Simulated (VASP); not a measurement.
# LiNbO3 (P1) in VASP: further runs

LiNbO3 is run at these levels: r2SCAN; tasks: single point.

Everything below comes from runs of VASP 6.6.1. Logs are shortened: lines on timing, memory, paths and dates and some standing lists are left out, and cuts for length are marked.

### Step 1. The cell of the first run

The typed cell holds 20 atoms: a = 5.185 Å, b = 5.185 Å, c = 9.306 Å, α = 101.25°, β = 96.40°, γ = 60.00°.

### Step 2. Single point, r2SCAN (the part above a cut slid along it)

POSCAR reads:

```
LiNbO3
1.0
   -2.5923872641     -4.4901464543      0.0000000000
    2.5923872641     -4.4901464543      0.0000000000
   -0.7777161792      1.6463870332      9.1256423237
Li Nb O
4 4 12
Direct
    0.0312500000      0.1250000000      0.3125000000
    0.3812500000      0.6250000000      0.8125000000
    0.3562500000      0.3750000000      0.0625000000
    0.7062500000      0.8750000000      0.5625000000
   -0.2812500000      0.0000000000      0.9375000000
    0.3687500000      0.5000000000      0.4375000000
    0.0437500000      0.2500000000      0.6875000000
    0.6937500000      0.7500000000      0.1875000000
    0.3277664544      0.2534835456      0.5625000000
    0.9777664544      0.7534835456      0.0625000000
    0.7062500000      0.4965164544      0.5625000000
    0.3562500000      0.9965164544      0.0625000000
    0.0847335456      0.8750000000      0.5625000000
    0.7347335456      0.3750000000      0.0625000000
   -0.2402664544      0.2465164544      0.8125000000
    0.4097335456      0.7465164544      0.3125000000
    0.3812500000      0.0034835456      0.8125000000
    0.0312500000      0.5034835456      0.3125000000
    0.0027664544      0.6250000000      0.8125000000
    0.6527664544      0.1250000000      0.3125000000
```

INCAR.step1 reads:

```
  PREC = Accurate
  ENCUT = 830
  ISMEAR = 0
  SIGMA = 0.05
  LREAL = False
  LASPH = True
  NELM = 120
  NBANDS = 84
  GGA = PE
  ALGO = Normal
  EDIFF = 1E-5
  LWAVE = True
  LCHARG = False
  GGA_COMPAT = False
  KPAR = 4
```

INCAR.step2 reads:

```
  PREC = Accurate
  ENCUT = 830
  EDIFF = 1E-6
  ISMEAR = 0
  SIGMA = 0.05
  LREAL = False
  LASPH = True
  NELM = 120
  ALGO = Normal
  ISIF = 2
  LWAVE = False
  LCHARG = True
  METAGGA = R2SCAN
  LMIXTAU = True
  LVHAR = True
  NBANDS = 84
  ISTART = 1
  GGA_COMPAT = False
  KPAR = 4
```

KPOINTS reads:

```
regular mesh
0
Gamma
  5 5 3
```

Potentials or basis: VASP PAW PBE potentials, release 64 (Li_sv, Nb_sv, O).

Launch:

```sh
> cat potpaw_PBE.64/Li_sv/POTCAR potpaw_PBE.64/Nb_sv/POTCAR potpaw_PBE.64/O/POTCAR > POTCAR
> cp INCAR.step1 INCAR
> mpirun -np 4 vasp_std > vasp.out
> cp INCAR.step2 INCAR
> mpirun -np 4 vasp_std > vasp.out
```

OUTCAR:

```text
PREC = Accurate
   ENCUT = 830
   EDIFF = 1E-6
   ISMEAR = 0
   LREAL = False
   LASPH = True
   NELM = 120
   ISIF = 2
   METAGGA = R2SCAN
   ISTART = 1

 ion  position               nearest neighbor table
   1  0.031  0.125  0.312-  18 1.96  20 1.96  16 1.96
   2  0.381  0.625  0.812-  17 1.96  19 1.96  15 1.96
   3  0.356  0.375  0.062-  12 1.96  14 1.96  10 1.96   5 2.15
   4  0.706  0.875  0.562-  11 1.96  13 1.96   9 1.96
   5  0.719  0.000  0.938-  10 1.82  15 1.98  17 1.98  19 1.98  14 2.10   3 2.15  12 2.33   8 2.92

   6  0.369  0.500  0.438-   9 1.98  16 1.98  11 1.98  18 1.98  13 1.98  20 1.98
   7  0.044  0.250  0.688-   9 1.98  15 1.98  17 1.98  11 1.98  13 1.98  19 1.98
   8  0.694  0.750  0.188-  10 1.98  16 1.98  12 1.98  18 1.98  14 1.98  20 1.98   5 2.92
   9  0.328  0.253  0.562-   4 1.96   6 1.98   7 1.98
  10  0.978  0.753  0.062-   5 1.82   3 1.96   8 1.98
  11  0.706  0.497  0.562-   4 1.96   7 1.98   6 1.98
  12  0.356  0.997  0.062-   3 1.96   8 1.98   5 2.33
  13  0.085  0.875  0.562-   4 1.96   7 1.98   6 1.98
  14  0.735  0.375  0.062-   3 1.96   8 1.98   5 2.10
  15  0.760  0.247  0.812-   2 1.96   5 1.98   7 1.98
  16  0.410  0.747  0.312-   1 1.96   6 1.98   8 1.98
  17  0.381  0.003  0.812-   2 1.96   7 1.98   5 1.98
  18  0.031  0.503  0.312-   1 1.96   8 1.98   6 1.98
  19  0.003  0.625  0.812-   2 1.96   7 1.98   5 1.98
  20  0.653  0.125  0.312-   1 1.96   8 1.98   6 1.98

  LATTYP: Found a triclinic cell.
 ALAT       =     5.1847745282
 B/A-ratio  =     3.9269875843
 C/A-ratio  =     2.2630138062
 COS(alpha) =     0.0257424286
 COS(beta)  =     0.5744551785
 COS(gamma) =     0.8148739794

  Lattice vectors:

 A1 = (   2.5923872641,   4.4901464543,   0.0000000000)
 A2 = (  14.7766074054,  10.6266799418,   9.1256423237)
 A3 = (   0.7777161792,   7.3339058754,  -9.1256423237)

Analysis of symmetry for initial positions (statically):
=====================================================================
 Subroutine PRICEL returns:
 Original cell was already a primitive cell.

 Routine SETGRP: Setting up the symmetry group for a
 triclinic supercell.

 Subroutine GETGRP returns: Found  1 space group operations
 (whereof  1 operations were pure point group operations)
 out of a pool of  2 trial point group operations.

The static configuration has the point symmetry C_1 .

Analysis of symmetry for dynamics (positions and initial velocities):
=====================================================================
 Subroutine PRICEL returns:
 Original cell was already a primitive cell.

 Routine SETGRP: Setting up the symmetry group for a
 triclinic supercell.

 Subroutine GETGRP returns: Found  1 space group operations
 (whereof  1 operations were pure point group operations)
 out of a pool of  2 trial point group operations.

The dynamic configuration has the point symmetry C_1 .

 Subroutine INISYM returns: Found  1 space group operations
 (whereof  1 operations are pure point group operations),
 and found     1 'primitive' translations

----------------------------------------------------------------------------------------

                                     Primitive cell

  volume of cell :     212.4486

  direct lattice vectors                    reciprocal lattice vectors
    -2.592387264 -4.490146454  0.000000000    -0.192872418 -0.111354942  0.003652711
     2.592387264 -4.490146454  0.000000000     0.192872418 -0.111354942  0.036527109
    -0.777716179  1.646387033  9.125642324     0.000000000  0.000000000  0.109581327

  length of vectors
     5.184774528  5.184774528  9.305524195     0.222739837  0.225685450  0.109581327

  position of ions in fractional coordinates (direct lattice)
     0.031250000  0.125000000  0.312500000
     0.381250000  0.625000000  0.812500000
     0.356250000  0.375000000  0.062500000
     0.706250000  0.875000000  0.562500000
     0.718750000  0.000000000  0.937500000
     0.368750000  0.500000000  0.437500000
[... 12 lines left out ...]
     0.002766454  0.625000000  0.812500000
     0.652766454  0.125000000  0.312500000

  ion indices of the primitive-cell ions
   primitive index   ion index
                 1           1
                 2           2
                 3           3
                 4           4
                 5           5
                 6           6
[... 12 lines left out ...]
                19          19
                20          20

----------------------------------------------------------------------------------------

 KPOINTS: regular mesh

Automatic generation of k-mesh.
 Grid dimensions read from file:
 generate k-points for:    5    5    3

 Generating k-lattice:

  Cartesian coordinates                     Fractional coordinates (reciprocal lattice)
    -0.038574484 -0.022270988  0.000730542     0.200000000  0.000000000  0.000000000
     0.038574484 -0.022270988  0.007305422     0.000000000  0.200000000  0.000000000
     0.000000000  0.000000000  0.036527109     0.000000000  0.000000000  0.333333333

  Length of vectors
     0.044547967  0.045137090  0.036527109

  Shift w.r.t. Gamma in fractional coordinates (k-lattice)
     0.000000000  0.000000000  0.000000000

 Subroutine IBZKPT returns following result:
 ===========================================

 Found     38 irreducible k-points:

 Following reciprocal coordinates:
            Coordinates               Weight
  0.000000  0.000000  0.000000      1.000000
  0.200000 -0.000000  0.000000      2.000000
  0.400000  0.000000 -0.000000      2.000000
 -0.000000  0.200000  0.000000      2.000000
  0.200000  0.200000  0.000000      2.000000
  0.400000  0.200000  0.000000      2.000000
[... 16 lines left out ...]
 -0.200000  0.200000  0.333333      2.000000
  0.000000  0.400000  0.333333      2.000000
 [... further k-points ...]
   k-points           NKPTS =     38   k-points in BZ     NKDIM =     38   number of bands    NBANDS=     84
   number of dos      NEDOS =    301   number of ions     NIONS =     20
   total plane-waves  NPLWV = 225000
   dimension x,y,z NGX =    50 NGY =   50 NGZ =   90
   dimension x,y,z NGXF=   100 NGYF=  100 NGZF=  180
   ions per type =               4   4  12
   NGX,Y,Z   is equivalent  to a cutoff of  16.03, 16.03, 16.08 a.u.
   NGXF,Y,Z  is equivalent  to a cutoff of  32.06, 32.06, 32.16 a.u.
 SYSTEM =  unknown system
   PREC   = accura    normal or accurate (medium, high low for compatibility)
   ISTART =      1    job   : 0-new  1-cont  2-samecut
   ICHARG =      0    charge: 1-file 2-atom 10-const
   ISPIN  =      1    spin polarized calculation?
   LNONCOLLINEAR =      F non collinear calculations
   LSORBIT =      F    spin-orbit coupling
   LASPH  =      T    aspherical Exc in radial PAW
   ENCUT  =  830.0 eV  61.00 Ry    7.81 a.u.  12.18 12.18 21.86*2*pi/ulx,y,z
   NELM   =    120;   NELMIN=  2; NELMDL=  0     # of ELM steps
   EDIFF  = 0.1E-05   stopping-criterion for ELM
   LREAL  =      F    real-space projection
   EDIFFG = 0.1E-04   stopping-criterion for IOM
   NSW    =      0    number of steps for IOM
   IBRION =     -1    ionic relax: 0-MD 1-quasi-New 2-CG
   NFREE  =      0    steps in history (QN), initial steepest desc. (CG)
   ISIF   =      2    stress and relaxation
   ISYM   =      2    0-nonsym 1-usesym 2-fastsym
   POTIM  = 0.5000    time-step for ionic-motion
   TEBEG  =    0.0;   TEEND  =   0.0 temperature during run
   PSTRESS=    0.0 pullay stress
   NELECT =     136.0000    total number of electrons
   NUPDOWN=      -1.0000    fix difference up-down
   EMIN   =  10.00;   EMAX   =-10.00  energy-range for DOS
   EFERMI =   0.00;   METHOD = LEGACY
   ISMEAR =     0;   SIGMA  =   0.05  broadening in eV -4-tet -1-fermi 0-gaus
   EFERMI_NEDOS =   21; number of points for ismear=-14 and -15
   IALGO  =     38    algorithm
   IMIX   =      4    mixing-type and parameters
     AMIX     =   0.40;   BMIX     =  1.00
     AMIX_MAG =   1.60;   BMIX_MAG =  1.00
  volume/ion in A,a.u.               =      10.62        71.68
  Fermi-wavevector in a.u.,A,eV,Ry     =   1.410923  2.666257 27.085153  1.990703
  Thomas-Fermi vector in A             =   2.532827
   LORBIT       =      0    0 simple, 1 ext, 2 COOP (PROOUT), +10 PAW based schemes
   METAGGA = R2SCAN    functional components
   LHFCALC =     F    Hartree Fock is set to
   AEXX    =    0.0000 exact exchange contribution
   IVDW    =     0    specifies the selected vdW correction
   LEPSILON=     F    determine dielectric tensor
   LRPA    =     F    only Hartree local field effects (RPA)
 non-spin polarized calculation
 Gauss-broadening in eV      SIGMA  =   0.05
  energy-cutoff  :      830.00
  volume of cell :      212.45
 maximum number of plane-waves:     11561
 NGX is ok and might be reduce to    50
   NGX = 25   NGY = 25   NGZ = 43

 number of electron     135.9999998 magnetization

 Free energy of the ion-electron system (eV)
  ---------------------------------------------------
  ext. energy  EPLUGINS =         0.00000000
  ---------------------------------------------------
  free energy    TOTEN  =      -232.13736793 eV

  energy without entropy =     -232.13736793  energy(sigma->0) =     -232.13736793

 E-fermi :   4.4338     XC(G=0): -11.4685

 val. band max:        4.0979951069   @ k =   0.0000   0.0000   0.0000
 cond. band min:       6.5335790663   @ k =   0.4000   0.4000   0.0000
 fundamental gap:      2.4355839595
 Fermi energy:         4.4338038832

 k-point     1 :       0.0000    0.0000    0.0000
  band No.  band energies     occupation
      1     -53.1503      2.00000
      2     -52.8042      2.00000
      3     -52.6909      2.00000
      4     -52.5703      2.00000
      5     -42.1785      2.00000
      6     -40.9736      2.00000
[... 72 lines left out ...]
     79       8.8848      0.00000
     80       9.2149      0.00000

 k-point     2 :       0.2000   -0.0000    0.0000
  band No.  band energies     occupation
      1     -53.1503      2.00000
      2     -52.8042      2.00000
      3     -52.6909      2.00000
      4     -52.5703      2.00000
      5     -42.1786      2.00000
      6     -40.9737      2.00000
[... 1818 lines left out ...]
 k-point    24 :       0.0000    0.4000    0.3333
  band No.  band energies     occupation
      1     -53.1501      2.00000
      2     -52.8041      2.00000
      3     -52.6909      2.00000
      4     -52.5705      2.00000
      5     -42.1788      2.00000
      6     -40.9737      2.00000
[... 72 lines left out ...]
     79       8.9778      0.00000
     80       9.1582      0.00000

 [... further k-points ...]

 [bands above 80 left out]

------------------------ aborting loop because EDIFF is reached ----------------------------------------

  FORCE on cell =-STRESS in cart. coord.  units (eV):
  Direction    XX          YY          ZZ          XY          YZ          ZX
  --------------------------------------------------------------------------------------
  -------------------------------------------------------------------------------------
  Total        3.7077993     -7.9263922     14.1987886     -0.6490680      6.5003817      0.7697506
  in kB       27.9623056    -59.7767521    107.0799236     -4.8949352     49.0225186      5.8050609
  external PRESSURE =      25.0884924 kB  Pullay stress =       0.0000000 kB

 VOLUME and BASIS-vectors are now :
 -----------------------------------------------------------------------------
  energy-cutoff  :      830.00
  volume of cell :      212.45
      direct lattice vectors                 reciprocal lattice vectors
    -2.592387264 -4.490146454  0.000000000    -0.192872418 -0.111354942  0.003652711
     2.592387264 -4.490146454  0.000000000     0.192872418 -0.111354942  0.036527109
    -0.777716179  1.646387033  9.125642324     0.000000000  0.000000000  0.109581327

 POSITION                                       TOTAL-FORCE (eV/Angst)
 -----------------------------------------------------------------------------------
      0.00000     -0.18709      2.85176         0.019966     -0.130125     -0.145891
      0.00000     -3.18052      7.41458         0.097783     -0.254405     -0.258267
      0.00000     -3.18052      0.57035         3.349417      0.532467      2.425475
      0.00000     -6.17395      5.13317         0.019981     -0.005520     -0.024859
     -2.59239     -1.68380      8.55529        -0.790850     -1.694259     -4.474301
      0.00000     -3.18052      3.99247         0.052293      0.005710     -0.367136
[... 12 lines left out ...]
      0.98118     -1.48107      7.41458         0.644946     -0.593038     -0.980246
     -1.61121     -2.97779      2.85176         0.002582     -0.110272      0.140118
 -----------------------------------------------------------------------------------
    total drift:                                0.021913     -0.077609     -0.008628

  FREE ENERGIE OF THE ION-ELECTRON SYSTEM (eV)
  ---------------------------------------------------
  free  energy   TOTEN  =      -232.1373679281 eV

  energy  without entropy=     -232.1373679281  energy(sigma->0) =     -232.13736793
```

Wall time 25 min (4 MPI ranks of AMD EPYC 9R45 (Zen 5), shared host); peak memory 1.2 GiB.

What came out:

```
Free energy            : -232.1374 eV
Pressure               : 2.5 GPa
Largest force          : 4.849 eV/Å
Band gap on the k mesh : 2.44 eV (least direct gap 2.47 eV)
```

Forces on the atoms (eV/Å):
```
Li   0.020 -0.130 -0.146
Li   0.098 -0.254 -0.258
Li   3.349  0.532  2.425
Li   0.020 -0.006 -0.025
Nb  -0.791 -1.694 -4.474
Nb   0.052  0.006 -0.367
Nb   0.171  0.366 -0.218
Nb   0.401  2.872  1.057
O    0.028  0.074  0.093
O   -1.066  0.130  2.394
O   -0.136 -0.058  0.181
O   -2.136 -2.973  0.688
O    0.087 -0.158  0.190
O    0.326  2.449  0.881
O   -0.354  0.632 -1.491
O    0.017  0.190  0.223
O   -0.472 -0.992 -0.551
O   -0.262 -0.281  0.239
O    0.645 -0.593 -0.980
O    0.003 -0.110  0.140
```

Caveat: the cell differs from its parent crystal (the part above a cut slid along it); the stress differs along the axes, from -6 to 11 GPa; the PAW data sets were made with another functional, which shifts forces and pressure a little. A k mesh can miss the band edges.

### Step 3. Single point, r2SCAN (the part above a cut slid along it)

POSCAR reads:

```
LiNbO3
1.0
   -2.5923872641     -4.4901464543      0.0000000000
    2.5923872641     -4.4901464543      0.0000000000
   -0.2592387264      2.5444163241      9.1256423237
Li Nb O
4 4 12
Direct
    0.0937500000      0.1250000000      0.3125000000
    0.5437500000      0.6250000000      0.8125000000
    0.3687500000      0.3750000000      0.0625000000
    0.8187500000      0.8750000000      0.5625000000
   -0.0937500000      0.0000000000      0.9375000000
    0.4562500000      0.5000000000      0.4375000000
    0.1812500000      0.2500000000      0.6875000000
    0.7312500000      0.7500000000      0.1875000000
    0.4402664544      0.2534835456      0.5625000000
    0.9902664544      0.7534835456      0.0625000000
    0.8187500000      0.4965164544      0.5625000000
    0.3687500000      0.9965164544      0.0625000000
    0.1972335456      0.8750000000      0.5625000000
    0.7472335456      0.3750000000      0.0625000000
   -0.0777664544      0.2465164544      0.8125000000
    0.4722335456      0.7465164544      0.3125000000
    0.5437500000      0.0034835456      0.8125000000
    0.0937500000      0.5034835456      0.3125000000
    0.1652664544      0.6250000000      0.8125000000
    0.7152664544      0.1250000000      0.3125000000
```

INCAR.step1 reads:

```
SYSTEM = LiNbO3
ALGO = Normal
EDIFF = 1E-5
ENCUT = 830
GGA = PE
GGA_COMPAT = .FALSE.
ISMEAR = 0
KPAR = 4
LASPH = .TRUE.
LCHARG = .FALSE.
LREAL = .FALSE.
LWAVE = .TRUE.
NBANDS = 84
NELM = 120
PREC = Accurate
SIGMA = 0.05
```

INCAR.step2 reads:

```
SYSTEM = LiNbO3
ALGO = Normal
EDIFF = 1E-6
ENCUT = 830
GGA_COMPAT = .FALSE.
ISIF = 2
ISMEAR = 0
ISTART = 1
KPAR = 4
LASPH = .TRUE.
LCHARG = .FALSE.
LMIXTAU = .TRUE.
LREAL = .FALSE.
LWAVE = .FALSE.
METAGGA = R2SCAN
NBANDS = 84
NELM = 120
PREC = Accurate
SIGMA = 0.05
```

KPOINTS reads:

```
k-points
0
G
  5 5 3
  0 0 0
```

Potentials or basis: VASP PAW PBE potentials, release 64 (Li_sv, Nb_sv, O).

Launch:

```sh
> cat potpaw_PBE.64/Li_sv/POTCAR potpaw_PBE.64/Nb_sv/POTCAR potpaw_PBE.64/O/POTCAR > POTCAR
> cp INCAR.step1 INCAR
> mpirun -np 4 vasp_std > vasp.out
> cp INCAR.step2 INCAR
> mpirun -np 4 vasp_std > vasp.out
```

Run time: 23 min. Hardware: 4 MPI ranks of AMD EPYC 9R45 (Zen 5), shared host; peak memory 1.2 GiB.

It converged, with:

```
Free energy            : -235.3898 eV
Pressure               : 2.3 GPa
Largest force          : 4.336 eV/Å
Band gap on the k mesh : 2.62 eV (least direct gap 2.64 eV)
```

Forces on the atoms (eV/Å):
```
Li  -0.039 -0.108  0.018
Li   0.088  0.069  0.001
Li   0.429  0.484  0.194
Li  -0.020 -0.047 -0.003
Nb   0.526 -2.396 -3.576
Nb   0.023  0.089  0.032
Nb   0.651  0.287  0.053
Nb   2.883  1.023  0.237
O   -0.065 -0.072 -0.084
O   -1.910  1.775  2.392
O   -0.069 -0.038  0.075
O   -0.994  0.456  0.397
O   -0.055 -0.079 -0.001
O    0.644  0.809  0.691
O   -0.365 -0.818 -0.933
O   -0.192  0.014  0.017
O   -0.720 -0.805  0.937
O   -0.143 -0.034  0.028
O   -0.496 -0.504 -0.424
O   -0.176 -0.107 -0.051
```

Stress tensor (GPa, compression positive):
```
 1.16 -1.92  2.54
-1.92  1.94  5.95
 2.54  5.95  3.82
```

Levels at points of the mesh, in eV from the valence-band top:
| k point | band 64 | band 65 | band 66 | band 67 | band 68 | band 69 | band 70 | band 71 | band 72 | band 73 |
| --- | --- | --- | --- | --- | --- | --- | --- | --- | --- | --- |
| (0.00, 0.00, 0.00) | -0.66 | -0.54 | -0.43 | -0.41 | 0.00 | 2.64 | 2.78 | 2.88 | 4.01 | 4.22 |

Caveat: the cell differs from its parent crystal (the part above a cut slid along it); the PAW data sets were made with another functional, which shifts forces and pressure a little. A k mesh can miss the band edges.
